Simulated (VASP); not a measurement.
**From an unnamed-code input to VASP: CsLi2I3 (strained database structure)**

Unnamed-code input

```yaml
crystal:
  lattice:
    - [4.4157490139, 0.0, 0.0]
    - [0.0, 4.4157490139, 0.0]
    - [0.0, 0.0, 11.3306176091]
  atoms:
    - { symbol: Cs, position: [0.5, 0.5, 0.5] }
    - { symbol: Li, position: [0.5, 0.0, 0.1454001247] }
    - { symbol: Li, position: [0.0, 0.5, 0.8545998753] }
    - { symbol: I, position: [0.0, 0.0, 0.2949022942] }
    - { symbol: I, position: [0.0, 0.0, 0.7050977058] }
    - { symbol: I, position: [0.5, 0.5, 0.0] }
kpoints:
  mp_grid: { grid: [6, 6, 2] }
  band_path:
    path:
      - [0.0, 0.0, 0.0]
      - [0.0, 0.5, 0.0]
      - [0.5, 0.5, 0.0]
      - [0.0, 0.0, 0.5]
      - [0.0, 0.5, 0.5]
      - [0.5, 0.5, 0.5]
    npoints: 1
hamiltonian:
  xc: pbe
scf:
  occupations: { method: fermi_dirac, width: 0.02 }
  n_extra_bands: 5
output:
  forces: true
  stress: true
  eigenvalues: true
```

Which VASP files do the same job?



INCAR

```
GGA = PE
EDIFF = 1E-7
ENCUT = 520
LELF = .TRUE.
LASPH = .TRUE.
LREAL = .FALSE.
NBANDS = 27
NELM = 120
LCHARG = .TRUE.
ISMEAR = -1
PREC = Accurate
ISIF = 2
SIGMA = 0.02
LWAVE = .FALSE.
NSW = 0
IBRION = -1
```

KPOINTS

```
KPOINTS created by Atomic Simulation Environment
0
Gamma
6 6 2
0 0 0
```

KPOINTS_OPT

```
special points
6
Reciprocal
0.0000000000 0.0000000000 0.0000000000 1
0.0000000000 0.5000000000 0.0000000000 1
0.5000000000 0.5000000000 0.0000000000 1
0.0000000000 0.0000000000 0.5000000000 1
0.0000000000 0.5000000000 0.5000000000 1
0.5000000000 0.5000000000 0.5000000000 1
```

POSCAR

```
Cs Li I
 1.0000000000000000
     4.4157490139000002    0.0000000000000000    0.0000000000000000
     0.0000000000000000    4.4157490139000002    0.0000000000000000
     0.0000000000000000    0.0000000000000000   11.3306176091000008
 Cs  Li  I
   1   2   3
Cartesian
  2.2078745069500001  2.2078745069500001  5.6653088045500004
  2.2078745069500001  0.0000000000000000  1.6474732138264330
  0.0000000000000000  2.2078745069500001  9.6831443952735690
 -0.0000000000000000  0.0000000000000000  3.3414251281050666
 -0.0000000000000000  0.0000000000000000  7.9891924809949364
  2.2078745069500001  2.2078745069500001  0.0000000000000000
```

VASP ran with the recommended PBE PAW datasets (36 valence electrons in the cell). Other inputs would serve too.

Each program uses its own PAW datasets. VASP's cell holds 36 valence electrons and the unnamed code's 66. The unnamed code's stress includes a Pulay correction; VASP's doesn't.

The PBE single point behind this (6 atoms in its input) took 1.9 min on one MPI rank of Intel Xeon Platinum 8488C. Launch command: `mpirun -np 1 vasp_std`. The host was shared with other jobs, which can slow a run.
